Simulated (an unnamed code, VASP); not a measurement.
# Cross-check of PbF2 (Fluorocronite) between VASP and the unnamed code

Wanted: the spread between two codes on one cell, functional and k mesh. The cell is taken from a series of runs on this material, whose earlier steps may have relaxed, scaled, displaced or heated it; both programs get it as it stands.

Calculated with the unnamed code; plane waves, with VASP 6.6.1 beside it; PBE.

### 1. The starting structure

Symmetry: Fm-3m, No. 225, cubic system. The conventional cell has a = 5.927 Å, b = 5.927 Å, c = 5.927 Å, α = 90.00°, β = 90.00°, γ = 90.00°. Nearest to Pb lie 8 F at 2.57 Å. Nearest to F lie 4 Pb at 2.57 Å. Farther neighbours and most contacts between anions are not listed.

### 2. VASP: relaxation of cell and atoms, PBE

The relaxed volume is the usual yardstick between codes: in a stiff, nearly cubic crystal its relative difference is about their pressure difference at one cell divided by the bulk modulus.

Lines of VASP's logs that name or quote its potential files are left out.

Contents of INCAR:

```
  ALGO = Normal
  EDIFF = 1E-6
  EDIFFG = -0.005
  ENCUT = 600
  GGA = PE
  IBRION = 2
  ISIF = 3
  ISMEAR = 0
  LASPH = T
  LCHARG = F
  LREAL = F
  LWAVE = F
  NELM = 100
  NSW = 100
  PREC = Accurate
  SIGMA = 0.02
```

Contents of POSCAR:

```
PbF2
1.0
    0.0000000000      2.9636600000      2.9636600000
    2.9636600000      0.0000000000      2.9636600000
    2.9636600000      2.9636600000      0.0000000000
Pb F
1 2
Direct
    0.0000000000      0.0000000000      0.0000000000
    0.2500000000      0.2500000000      0.2500000000
    0.7500000000      0.7500000000      0.7500000000
```

Contents of KPOINTS:

```
k-points
0
Gamma
  6 6 6
```

Potentials, in the order of the species: Pb_d and F (PBE family, release 64).

Command:

```bash
> mpirun -np 1 vasp_std > vasp.out
```

Numbers of over 12 decimals in the logs are rounded to 6 here.

Log:

```text
[banner, memory and clock lines left out]
POSCAR found type information on POSCAR PbF
 POSCAR found :  2 types and       3 ions
 LDA part: xc-table for (Slater+PW92), standard interpolation
 POSCAR, INCAR and KPOINTS ok, starting setup
 FFT: planning ... GRIDC
 FFT: planning ... GRID_SOFT
 FFT: planning ... GRID
 WAVECAR not read
 entering main loop
N       E                     dE             d eps       ncg     rms          rms(c)
DAV:   1     0.325463294166E+03    0.32546E+03   -0.16328E+04   576   0.199E+03
DAV:   2     0.106240187386E+02   -0.31484E+03   -0.30412E+03   668   0.485E+02
DAV:   3    -0.155154183942E+02   -0.26139E+02   -0.25925E+02   664   0.156E+02
DAV:   4    -0.162445917449E+02   -0.72917E+00   -0.72843E+00   630   0.274E+01
DAV:   5    -0.162698059798E+02   -0.25214E-01   -0.25213E-01   656   0.515E+00    0.799E+00
DAV:   6    -0.143466838345E+02    0.19231E+01   -0.10247E+01   732   0.271E+01    0.269E+00
DAV:   7    -0.143419038444E+02    0.47800E-02   -0.44662E-01   588   0.469E+00    0.155E+00
DAV:   8    -0.143387927557E+02    0.31111E-02   -0.10062E-01   582   0.403E+00    0.493E-01
DAV:   9    -0.143362566319E+02    0.25361E-02   -0.18895E-02   662   0.110E+00    0.101E-01
DAV:  10    -0.143374073731E+02   -0.11507E-02   -0.13454E-03   576   0.353E-01    0.243E-02
DAV:  11    -0.143374117081E+02   -0.43350E-05   -0.78978E-05   626   0.809E-02    0.874E-03
DAV:  12    -0.143374206088E+02   -0.89007E-05   -0.17068E-05   596   0.395E-02    0.481E-03
DAV:  13    -0.143374203200E+02    0.28877E-06   -0.24501E-06   466   0.199E-02
   1 F= -.14337420E+02 E0= -.14337420E+02  d E =-.143374E+02
       N       E                     dE             d eps       ncg     rms          rms(c)
DAV:   1    -0.148234411296E+02   -0.48602E+00   -0.12716E+01   728   0.539E+01    0.493E+00
DAV:   2    -0.143938458561E+02    0.42960E+00   -0.20029E+00   606   0.147E+01    0.103E+00
DAV:   3    -0.143564707917E+02    0.37375E-01   -0.10668E-01   734   0.527E+00    0.457E-01
DAV:   4    -0.143504548558E+02    0.60159E-02   -0.33954E-02   672   0.279E+00    0.147E-01
DAV:   5    -0.143505731965E+02   -0.11834E-03   -0.36875E-03   592   0.809E-01    0.744E-02
DAV:   6    -0.143503725247E+02    0.20067E-03   -0.87604E-04   732   0.427E-01    0.179E-02
DAV:   7    -0.143503716458E+02    0.87893E-06   -0.60190E-05   634   0.690E-02    0.340E-03
DAV:   8    -0.143503722834E+02   -0.63763E-06   -0.33756E-06   600   0.213E-02
   2 F= -.14350372E+02 E0= -.14350372E+02  d E =-.129520E-01
       N       E                     dE             d eps       ncg     rms          rms(c)
DAV:   1    -0.143567423765E+02   -0.63707E-02   -0.16063E-01   728   0.583E+00    0.567E-01
DAV:   2    -0.143511319059E+02    0.56105E-02   -0.27308E-02   606   0.169E+00    0.119E-01
DAV:   3    -0.143506387094E+02    0.49320E-03   -0.14977E-03   736   0.610E-01    0.531E-02
DAV:   4    -0.143505663311E+02    0.72378E-04   -0.44344E-04   670   0.317E-01    0.180E-02
DAV:   5    -0.143505741742E+02   -0.78431E-05   -0.63834E-05   614   0.101E-01    0.117E-02
DAV:   6    -0.143505706757E+02    0.34986E-05   -0.17636E-05   708   0.552E-02    0.208E-03
DAV:   7    -0.143505706329E+02    0.42777E-07   -0.97868E-07   402   0.970E-03
   3 F= -.14350571E+02 E0= -.14350571E+02  d E =-.131503E-01
[... lines that VASP prints between these steps are left out, but for these:]
 reached required accuracy - stopping structural energy minimisation
```

Hardware: 1 MPI rank of an x86-64 processor (model not recorded), shared host.

OUTCAR, selected parts (step 2):

```text
 ion  position               nearest neighbor table
   1  0.000  0.000  0.000-   3 2.57   3 2.57   3 2.57   2 2.57   2 2.57   2 2.57   3 2.57   2 2.57

   2  0.250  0.250  0.250-   1 2.57   1 2.57   1 2.57   1 2.57
   3  0.750  0.750  0.750-   1 2.57   1 2.57   1 2.57   1 2.57

----------------------------------------------------------------------------------------

  volume of cell :      52.0613

  direct lattice vectors                    reciprocal lattice vectors
     0.000000000  2.963660000  2.963660000    -0.168710311  0.168710311  0.168710311
     2.963660000  0.000000000  2.963660000     0.168710311 -0.168710311  0.168710311
     2.963660000  2.963660000  0.000000000     0.168710311  0.168710311 -0.168710311

 Following reciprocal coordinates:
            Coordinates               Weight
  0.000000  0.000000  0.000000      1.000000
  0.166667  0.000000  0.000000      8.000000
  0.333333  0.000000  0.000000      8.000000
  0.500000  0.000000  0.000000      4.000000
  0.166667  0.166667  0.000000      6.000000
  0.333333  0.166667  0.000000     24.000000
  0.500000  0.166667  0.000000     24.000000
 -0.333333  0.166667  0.000000     24.000000
 -0.166667  0.166667  0.000000     12.000000
  0.333333  0.333333  0.000000      6.000000
  0.500000  0.333333  0.000000     24.000000
 -0.333333  0.333333  0.000000     12.000000
  0.500000  0.500000  0.000000      3.000000
  0.500000  0.333333  0.166667     24.000000
 -0.333333  0.333333  0.166667     24.000000
 -0.333333  0.500000  0.166667     12.000000
   k-points           NKPTS =     16   k-points in BZ     NKDIM =     16   number of bands    NBANDS=     18
   number of dos      NEDOS =    301   number of ions     NIONS =      3
   total plane-waves  NPLWV =  46656
   dimension x,y,z NGX =    36 NGY =   36 NGZ =   36
   dimension x,y,z NGXF=    72 NGYF=   72 NGZF=   72
   ions per type =               1   2
   NGX,Y,Z   is equivalent  to a cutoff of  14.28, 14.28, 14.28 a.u.
[...]
17       8.5157      0.00000
     18      13.3829      0.00000

 k-point     6 :       0.3333    0.1667    0.0000
  band No.  band energies     occupation
      1     -19.2009      2.00000
      2     -18.9137      2.00000
      3     -12.8961      2.00000
      4     -12.8928      2.00000
      5     -12.8731      2.00000
      6     -12.8608      2.00000
      7     -12.8012      2.00000
      8      -4.1099      2.00000
      9      -1.3264      2.00000
     10      -1.2754      2.00000
     11      -0.4378      2.00000
     12      -0.3323      2.00000
     13      -0.1301      2.00000
     14       0.9101      2.00000
     15       6.6623      0.00000
     16       8.6632      0.00000
     17       8.8463      0.00000
     18      13.0226      0.00000

 k-point     7 :       0.5000    0.1667    0.0000
  band No.  band energies     occupation
      1     -19.0947      2.00000
      2     -19.0091      2.00000
      3     -12.8982      2.00000
      4     -12.8952      2.00000
      5     -12.8513      2.00000
      6     -12.8432      2.00000
      7     -12.7536      2.00000
      8      -4.4085      2.00000
      9      -1.4699      2.00000
     10      -1.2592      2.00000
     11      -0.7353      2.00000
     12      -0.2273      2.00000
     13      -0.2148      2.00000
     14       1.4220      2.00000
     15       6.7054      0.00000
     16       8.5065      0.00000
     17       9.1006      0.00000
     18      12.7699      0.00000

 k-point     8 :      -0.3333    0.1667    0.0000
  band No.  band energies     occupation
      1     -19.1269      2.00000
      2     -18.9799      2.00000
      3     -12.8957      2.00000
      4     -12.8951      2.00000
      5     -12.8659      2.00000
      6     -12.8371      2.00000
      7     -12.7684      2.00000
      8      -4.3281      2.00000
      9      -1.4056      2.00000
     10      -1.0191      2.00000
     11      -0.9776      2.00000
     12      -0.3872      2.00000
     13      -0.0852      2.00000
     14       1.3305      2.00000
     15       6.8120      0.00000
     16       8.4164      0.00000
     17       9.0279      0.00000
     18      13.2679      0.00000

------------------------ aborting loop because EDIFF is reached ----------------------------------------

  FORCE on cell =-STRESS in cart. coord.  units (eV):
  Direction    XX          YY          ZZ          XY          YZ          ZX
  --------------------------------------------------------------------------------------
  augment   157.72357   157.72357   157.72357    -0.00005    -0.00005    -0.00005
  -------------------------------------------------------------------------------------
  Total        0.0034193      0.0034193      0.0034193      0.0000000      0.0000000     -0.0000000
  in kB        0.1017482      0.1017482      0.1017482      0.0000000      0.0000000     -0.0000000
  external PRESSURE =       0.1017482 kB  Pullay stress =       0.0000000 kB

 VOLUME and BASIS-vectors are now :
 -----------------------------------------------------------------------------
  energy-cutoff  :      600.00
  volume of cell :       53.84
      direct lattice vectors                 reciprocal lattice vectors
     0.000000000  2.997079721  2.997079721    -0.166829062  0.166829062  0.166829062
     2.997079721  0.000000000  2.997079721     0.166829062 -0.166829062  0.166829062
     2.997079721  2.997079721 -0.000000000     0.166829062  0.166829062 -0.166829062

 POSITION                                       TOTAL-FORCE (eV/Angst)
 -----------------------------------------------------------------------------------
      0.00000      0.00000      0.00000        -0.000000      0.000000      0.000000
      1.49854      1.49854      1.49854         0.000000      0.000000     -0.000000
      4.49562      4.49562      4.49562         0.000000     -0.000000      0.000000
 -----------------------------------------------------------------------------------
    total drift:                                0.000000      0.000000      0.000000

  FREE ENERGIE OF THE ION-ELECTRON SYSTEM (eV)
  ---------------------------------------------------
  free  energy   TOTEN  =       -14.3505706329 eV

  energy  without entropy=      -14.3505706329  energy(sigma->0) =      -14.35057063

 reached required accuracy - stopping structural energy minimisation

[... 8 further parts left out ...]
```

### 3. The unnamed code: relaxation of cell and atoms, PBE

The unnamed code runs on its default PAW (the set named soft_2) files.

The same cell, functional, mesh and smearing now go to the unnamed code, which takes its cutoff from its data sets.

Contents of input.yaml:

```yaml
crystal:
  lattice:
    - [0.0, 2.96366, 2.96366]
    - [2.96366, 0.0, 2.96366]
    - [2.96366, 2.96366, 0.0]
  atoms:
    - { symbol: Pb, position: [0.0, 0.0, 0.0] }
    - { symbol: F, position: [0.25, 0.25, 0.25] }
    - { symbol: F, position: [0.75, 0.75, 0.75] }
kpoints:
  mp_grid: { grid: [6, 6, 6] }
hamiltonian:
  xc: pbe
scf:
  occupations: { method: gaussian, width: 0.02 }
output:
  forces: true
  stress: true
  eigenvalues: true
  write_density: true
  write_potential: true
  elf: true
  volumetric_format: npy
relax:
  adjacent_minimum: "off"
  f_tol: 0.005
  max_steps: 80
  cell: { stress_tol: 0.05 }
```

Command:

```bash
> dft run input.yaml --threads 4 --pin off --max-ram 15360MiB --backend cpu --events-out ev --progress --plain --runs-dir out
```

Log:

```text
Engine: dft, aarch64-unknown-linux-gnu
Pseudopotentials: kind: paw
Pseudopotential: Pb, paw, valence charge 14, recommended cutoff 420 eV (normal), Pb.paw
Pseudopotential: F, paw, valence charge 7, recommended cutoff 420 eV (normal), F.paw
Functional definition: PBE
  parameter kappa = 0.804
  parameter beta = 0.066725
  exchange = pbe_x(kappa = kappa, mu = beta*pi^2/3)
  correlation = pbe_c(beta = beta)
Crystal: 3 atoms, lattice volume = 52.061 Å³
Basis set: ecut = 420 eV, 965 PW (Γ), exchange–correlation on 60×60×60 points (8 copies of the dense FFT grid, shifted against one another)
Bands: 18, of which v1, the nominal top of the filled ones, is band 14 counted from 1 (13 counted from 0)
Symmetry: 48 space group operations
Space group: Fm-3m (ITA 225), of the structure as read, at distance tolerance 3.7e-5 Å
k-points: 16 of 216
Non-local potential: Pb, projectors of the file, l = 0: 2, l = 1: 2, l = 2: 2, l = 3: 2
Non-local potential: F, projectors of the file, l = 0: 2, l = 1: 2, l = 2: 1
PAW form: soft (Blöchl's): semilocal exchange-correlation on the pseudo side does not see the compensation charge
PAW one-centre angular grid: Pb, 590 points (default); XC on 64 Gauss nodes
PAW one-centre angular grid: F, 110 points (default); XC on 64 Gauss nodes
Initial density: superposition of atomic densities (neutral atoms: chi_scale 0, normalization atom), corrected by the library's trained network
Initial wavefunctions: pseudopotential atomic-orbital guess
Functional: x = pbe(κ = 0.804, μ = 0.219515), c = pbe(β = 0.066725)
SCF iter   1: F=—  HF=-13524.695539 eV  |F-HF|=—  |Δ(HF+E_count)|=         —  Δρ=4.58e-4  dr2=3.82e-5  ethr=1.77e-3  ⟨swp⟩=5.9  Hψ=1416  notcnv=0
preconditioner: auto → none  [insulator: Δε(μ)=4.439 eV  Ē_g=17.172 eV  σ=0.020 eV  W_gap=1.00  n_scr=14 (ndim 8)  ℏωp=27.2 eV  f_vac=0.132  D(μ)=0.00/eV (n_scr^D=0)  ε∞_Penn≈3.5]
SCF iter   2: F=—  HF=-13524.695792 eV  |F-HF|=—  |Δ(HF+E_count)|=   2.54e-4  Δρ=3.18e-4  dr2=1.66e-5  ethr=1.36e-7  ⟨swp⟩=3.2  Hψ=917  notcnv=0
SCF iter   3: F=—  HF=-13524.695852 eV  |F-HF|=—  |Δ(HF+E_count)|=   5.94e-5  Δρ=1.36e-4  dr2=3.72e-6  ethr=5.92e-8  ⟨swp⟩=2.4  Hψ=517  notcnv=0
SCF iter   4: F=—  HF=-13524.695873 eV  |F-HF|=—  |Δ(HF+E_count)|=   2.16e-5  Δρ=6.88e-5  dr2=1.38e-6  ethr=1.33e-8  ⟨swp⟩=2.0  Hψ=524  notcnv=0
iter 5 did not close the SCF: its close was put off for the readings that it lacked (scf_convergence_deferred on its scf_iter line)
SCF iter   5: F=-13524.695874 eV  HF=-13524.695874 eV  |F-HF|=5.30e-8  |Δ(HF+E_count)|=   6.93e-7  Δρ=1.53e-5  dr2=9.09e-8  ethr=4.94e-9  ⟨swp⟩=2.9  Hψ=511  notcnv=0
SCF iter   6: F=-13524.695874 eV  HF=-13524.695874 eV  |F-HF|=2.86e-9  |Δ(HF+E_count)|=   1.24e-8  Δρ=1.77e-6  dr2=6.98e-10  ethr=3.25e-10  ⟨swp⟩=5.2  Hψ=1745  notcnv=0
SCF 1 converged in 6 iterations: F = -13524.695874 eV  dr2 = 6.98e-10
  greatest PAW one-centre occupation: 0.984 electrons in one spin orbital (limit 2), on the Pb atom at site 0 (counted from 0), in its partial waves of l = 2
relax step   1: F+E_penalty+E_count = -13524.69587416 eV  Δ(F+E_penalty+E_count) = +0.000e0 eV  max|allowed force component| = 1.234e-17 eV/Å  Δτ_max = 0.0000 Å  P = +2.685 GPa  Ω = 52.061 Å³  (6 SCF iters, dr2 threshold 1.00e-7 eV, accepted)
[...]
relax step   4: F+E_penalty+E_count = -13524.70525220 eV  Δ(F+E_penalty+E_count) = -1.894e-4 eV  max|allowed force component| = 6.630e-17 eV/Å  Δτ_max = 0.0000 Å  P = -0.002 GPa  Ω = 53.825 Å³  energy of the carried Pulay correction = -5.017e-3 eV  (5 SCF iters, dr2 threshold 1.96e-8 eV, accepted)
[...]
relax step   5: F+E_penalty+E_count = -13524.71198226 eV  Δ(F+E_penalty+E_count) = -6.730e-3 eV  max|allowed force component| = 7.247e-17 eV/Å  Δτ_max = 0.0000 Å  P = +0.246 GPa  Ω = 53.825 Å³  stress off target by 2.46e-1 GPa  SCF on the basis re-selected at this cell (its energy is not comparable with the rows above)  (6 SCF iters)
[...]
relax step   6: F+E_penalty+E_count = -13524.71163879 eV  Δ(F+E_penalty+E_count) = +3.435e-4 eV  max|allowed force component| = 6.630e-17 eV/Å  Δτ_max = 0.0000 Å  P = +0.020 GPa  Ω = 54.000 Å³  energy of the carried Pulay correction = -4.885e-4 eV  (5 SCF iters, dr2 threshold 1.52e-7 eV, accepted)
[...]
relax step   7: F+E_penalty+E_count = -13524.71171568 eV  Δ(F+E_penalty+E_count) = -7.689e-5 eV  max|allowed force component| = 8.018e-17 eV/Å  Δτ_max = 0.0000 Å  P = +0.026 GPa  Ω = 54.000 Å³  stress off target by 2.63e-2 GPa  SCF on the basis re-selected at this cell (its energy is not comparable with the rows above)  (5 SCF iters)
basis re-selected at this cell: Δ(F+E_penalty+E_count) = -7.689e-5 eV, ΔP = +0.006 GPa vs the last step (what re-selecting the basis moved, of the pressure what is left beyond the Pulay correction that the steps carried, after the strain that the cell walked since its last selection, with what the two solves' SCF thresholds leave and, on support functions, any second-order correction that the steps lacked; it is no m [...]
SCF converged after 5 iterations
Free energy (F): -13524.711716 eV
Harris-Foulkes:  -13524.711716 eV  (|F-HF|=5.46e-12)
Internal energy: -13524.711716 eV  (E = F + TS)
E sigma→0 (E₀):  -13524.711716 eV
Fermi energy:    6.682848 eV
--- Per-component energies (eV) ---
  E_band       = -134.299562
  E_kinetic    = 697.371803
  E_local      = -2293.778299  (includes V_loc(G=0)·N_el)
  E_nonlocal   = 496.866690
  E_hartree    = 880.753038
  E_xc         = -381.419716
  E_vxc        = -337.824410  (∫ρ·V_xc dr)
  E_paw        = -10801.638425  (= ΣΔE_a)
  E_vpaw       = -458.445559  (= ΣTr[D̂ρ^β])
  E_aug_tail   = 0.004121  (compensation charges beyond the density's cutoff)
  E_ewald      = -2122.870929
  E_smearing   = -0.000000  (= −TS)
  E_closure    = 0.000000  (closes the sum)
  Σ components = -13524.711716   (vs F -13524.711716, Δ=0.00e0)
--- Forces (eV/Å), atoms counted from 1 ---
  atom   1  Pb    -0.00000000     0.00000000     0.00000000
  atom   2  F      0.00000000     0.00000000     0.00000000
  atom   3  F     -0.00000000    -0.00000000    -0.00000000
  max |Σ_I F_I| component: 9.25e-18 eV/Å
--- Stress (GPa, compression-positive) ---
        0.026275      -0.000000      -0.000000
       -0.000000       0.026275      -0.000000
       -0.000000      -0.000000       0.026275
  P = ⅓ Tr σ = 0.0263 GPa (0.263 kbar)
--- Band table (eV; the first three rows and the last of 16) ---
  k-point 0: bands = [... 10 lower, 2.2284, 2.7145, 2.7145, 2.7145, 11.2121, 11.2121, 11.2121, 15.0248]
  k-point 1: bands = [... 10 lower, 2.1825, 2.6725, 2.6725, 3.2865, 10.4368, 11.4128, 11.4128, 16.3770]
  k-point 2: bands = [... 10 lower, 2.0934, 2.5879, 2.5879, 4.1106, 9.6969, 11.8212, 11.8212, 17.5510]
  k-point 15: bands = [... 10 lower, 2.5343, 3.0664, 3.1597, 4.4428, 9.7006, 11.2949, 11.9592, 14.3326]
--- Relaxed structure (5 steps of the walk, 5 accepted, 2 SCFs on fresh bases) ---
  F+E_penalty+E_count = -13524.71171568 eV   max|allowed force component| = 8.018e-17 eV/Å   (the final SCF, on the basis selected at the relaxed cell)
  cell:  # Å, volume = 54.0000 Å³
    - [0, 2.999999, 2.999999]
    - [2.999999, 0, 2.999999]
    - [2.999999, 2.999999, 0]
  atoms:
    - { symbol: Pb, position: [0, 0, 0] }
    - { symbol: F, position: [0.25, 0.25, 0.25] }
    - { symbol: F, position: [0.75, 0.75, 0.75] }
```

Run time: 2.8 s. Hardware: 4 threads of Arm Neoverse V1, shared host; peak memory 0.33 GiB.

### 4. Differences

Known differences besides the potentials themselves: the cutoff is 420 eV in the unnamed code and 600 eV in VASP; the unnamed code adds a Pulay correction to the stress that steers its cell, VASP none. Total energies have different zeros and are not compared.

Compared:

```tsv
quantity	unnamed code	VASP	difference
volume (Å³)	54.00	53.84	+0.29 %
edge a after relaxation, in the typed setting (Å)	4.243	4.239	+0.10 %
```

### 5. Outcome

| Property | Result |
| --- | --- |
| difference in volume (relaxation of cell and atoms, PBE) | 0.29 % |

The difference in volume is 0.29 % (relaxation of cell and atoms, PBE), within the 1.2 % picked in this series as the mark of a large difference, as far as the stopping tolerances let one tell. How closely two codes agree says nothing of how well the functional describes the real material.

[Lines on the potential files, build, host, timing and source positions are cut from VASP's logs without a mark.]

[Logs are printed without paths, hosts, clocks, repeated set-up lines and the standing remarks that a program may print on its own settings, such as how far it seeks lower states.]

[Hosts, paths, dates, database ids (printed as entryN), source tags and the programs' standing remarks are cut or masked in the printed files.]

[VASP runs that did not converge can be left out without a line of their own.]
